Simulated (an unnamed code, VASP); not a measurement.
# AuI in two plane-wave programs, part 2 of 2

Wanted: the spread between two codes on one cell, functional and k mesh. The cell is taken from a series of runs on this material, whose earlier steps may have relaxed, scaled, displaced or heated it; both programs get it as it stands.

VASP 6.6.1 and the unnamed code.

So far: The structure; VASP: single point, PBEsol; the unnamed code: single point, PBEsol; Side by side.

## (5) the unnamed code: single point, PBE

Level of this step: the unnamed code beside VASP: Kohn-Sham DFT, plane waves, PBE (unnamed code).

With cell and atoms fixed, the geometry can't cause a difference; cores, projectors, grids and the points listed under the comparison can.

The cell is taken from a series of runs on this material, whose earlier steps may have relaxed, scaled, displaced or heated it; both programs get it as it stands.

File input.yaml:

```yaml
crystal:
  lattice:
    - [4.2176912722, 0.0, 0.0]
    - [0.0, 4.2176912722, 0.0]
    - [0.0, 0.0, 19.11]
  atoms:
    - { symbol: Au, position: [0.5, 0.0, 0.5] }
    - { symbol: Au, position: [0.0, 0.5, 0.5] }
    - { symbol: I, position: [0.0, 0.0, 0.3924541474] }
    - { symbol: I, position: [0.5, 0.5, 0.6075458526] }
kpoints:
  mp_grid: { grid: [6, 6, 1] }
scf:
  occupations: { method: fixed }
hamiltonian:
  xc: pbe
  pseudopotentials: { kind: paw }
output:
  optics:
    e_range: [0, 12]
    de: 0.05
    sigma: 0.05
    nscf_kmesh: { grid: [11, 11, 1] }
    kdotp_interpolation: "off"
    bands: { spectra_wanted_up_to: 12 }
```

Started as:

```sh
$ dft run input.yaml --threads 4 --pin off --max-ram 8192MiB --backend cpu --events-out ev --progress --plain --runs-dir out
```

Numbers of over 12 decimals in the logs are rounded to 6 here.

Output:

```text
[...]
Crystal: 4 atoms, lattice volume = 339.946 Å³
Basis set: ecut = 420 eV, 6563 PW (Γ)
Bands: 44, of which v1, the nominal top of the filled ones, is band 36 counted from 1 (35 counted from 0)
Symmetry: 16 space group operations
[...]
k-points: 10 of 36
[...]
--- Band table (eV; the first three rows and the last of 10) ---
  k-point 0: bands = [... 32 lower, -1.2334, -0.9584, -0.1181, -0.1181, 0.8884, 3.8942, 3.9653, 4.7716, ... 4 higher]
  k-point 1: bands = [... 32 lower, -1.2441, -0.7842, -0.5597, -0.1276, 1.2386, 2.8636, 4.5875, 4.9513, ... 4 higher]
  k-point 2: bands = [... 32 lower, -1.0615, -0.9815, -0.5506, -0.1825, 1.5767, 1.7771, 5.3007, 5.3277, ... 4 higher]
  k-point 9: bands = [... 32 lower, -1.9214, -1.9214, -0.8117, -0.8117, 2.5588, 2.5588, 3.5840, 3.5840, ... 4 higher]
[key lines of the parts left out:]
SCF converged after 10 iterations
Free energy (F): -41324.076163 eV
Fermi energy:    -0.118079 eV
```

Elapsed: 20 s, on 4 threads of Intel Xeon Platinum 8488C (Sapphire Rapids), shared host; peak memory 1.3 GiB.

## (6) VASP: single point, PBE

The same cell, functional and mesh now go to VASP, with its own data sets.

File INCAR:

```
SYSTEM = AuI
PREC = Accurate
ENCUT = 400
EDIFF = 1E-06
NELM = 120
ISMEAR = 0
SIGMA = 0.01
LREAL = .FALSE.
ALGO = Normal
GGA = PE
NBANDS = 24
LASPH = .TRUE.
LORBIT = 11
LWAVE = .FALSE.
LCHARG = .FALSE.
ISIF = 2
GGA_COMPAT = .FALSE.
EFERMI = MIDGAP
KPAR = 2
```

File POSCAR:

```
AuI
1.0
    4.2176912722      0.0000000000      0.0000000000
    0.0000000000      4.2176912722      0.0000000000
    0.0000000000      0.0000000000     19.1100000000
Au I
2 2
Direct
    0.5000000000      0.0000000000      0.5000000000
    0.0000000000      0.5000000000      0.5000000000
    0.0000000000      0.0000000000      0.3924541474
    0.5000000000      0.5000000000      0.6075458526
```

File KPOINTS:

```
Automatic mesh
0
Gamma
6 6 1
0 0 0
```

The projector-augmented-wave data sets are Au and I (PBE family, release 64).

Started as:

```sh
$ mpirun -np 2 vasp_std
```

Output:

```text
[banner, memory and clock lines left out]
running    2 mpi-ranks, on    1 nodes
[...]
LDA part: xc-table for (Slater+PW92), standard interpolation
 POSCAR, INCAR and KPOINTS ok, starting setup
[...]
entering main loop
       N       E                     dE             d eps       ncg     rms          rms(c)
DAV:   1     0.242729122403E+03    0.24273E+03   -0.11127E+04   480   0.926E+02
DAV:   2     0.121945628239E+02   -0.23053E+03   -0.21815E+03   712   0.189E+02
DAV:   3    -0.891088689907E+01   -0.21105E+02   -0.20945E+02   560   0.638E+01
DAV:   4    -0.946136025758E+01   -0.55047E+00   -0.54990E+00   656   0.111E+01
[...]
DAV:  18    -0.910272021866E+01   -0.72208E-05   -0.26434E-07   384   0.189E-03    0.113E-03
DAV:  19    -0.910272607754E+01   -0.58589E-05   -0.24751E-07   368   0.152E-03    0.348E-04
DAV:  20    -0.910272704300E+01   -0.96546E-06   -0.44047E-08   424   0.506E-04
   1 F= -.91027270E+01 E0= -.91027270E+01  d E =0.000000E+00
```

OUTCAR, selected parts (step 6):

```text
  Total       -0.1012120     -0.1012120     -0.1231081      0.0000000      0.0000000      0.0000000
  in kB       -0.4770154     -0.4770154     -0.5802125      0.0000000      0.0000000      0.0000000
  external PRESSURE =      -0.5114145 kB  Pullay stress =       0.0000000 kB

 POSITION                                       TOTAL-FORCE (eV/Angst)
 -----------------------------------------------------------------------------------
      2.10885      0.00000      9.55500        -0.000000     -0.000000      0.000000
      0.00000      2.10885      9.55500         0.000000      0.000000      0.000000
      0.00000      0.00000      7.49980         0.000000      0.000000      0.022030
      2.10885      2.10885     11.61020         0.000000     -0.000000     -0.022030
 -----------------------------------------------------------------------------------
    total drift:                                0.000000     -0.000000      0.000000

  FREE ENERGIE OF THE ION-ELECTRON SYSTEM (eV)
  ---------------------------------------------------
  free  energy   TOTEN  =        -9.1027270430 eV

  energy  without entropy=       -9.1027270430  energy(sigma->0) =       -9.10272704

[... 2 parts as in an earlier step ...]

[... 1 further part left out ...]
[key lines of the parts left out:]
E-fermi :  -1.3277
```

## (7) Differences

What differs besides the data sets and the points named for the pairs above, as far as they apply: the data sets hold 72 valence electrons in the unnamed code (on its default PAW (the set named soft_2) files) and 36 in VASP. Total energies have different zeros and are not compared.

Both answers:

| quantity | unnamed code | VASP | difference |
| --- | --- | --- | --- |
| gap on the k mesh (eV) | 1.007 | 0.999 | +0.008 |

A gap on the mesh is an upper bound, since the band edges may lie between its points; neither run holds spin-orbit coupling, which can move the band edges of a compound of Au. Where the cell holds vacuum, a pressure given here is an average over it and none of the material.

## (8) Summary of results

```
difference in gap on the k mesh (single point, PBEsol) : 0.0067 eV
difference in gap on the k mesh (single point, PBE)    : 0.0078 eV
```

**Reading.** The difference in gap on the k mesh is 0.0078 eV (single point, PBE), within the 0.08 eV picked in this series as the mark of a large difference. The data sets hold unlike numbers of valence electrons (72 in the unnamed code and 36 in VASP), so part of the differences may come from the potentials. Such differences can come from data sets, numerical settings and the points named under the comparisons, not from the functional's error against experiment.

[Lines on the potential files, build, host, timing and source positions are cut from VASP's logs without a mark.]

[Logs are printed without paths, hosts, clocks, repeated set-up lines and the standing remarks that a program may print on its own settings, such as how far it seeks lower states.]

[Hosts, paths, dates, database ids (printed as entryN), source tags and the programs' standing remarks are cut or masked in the printed files.]

[VASP runs that did not converge can be left out without a line of their own.]
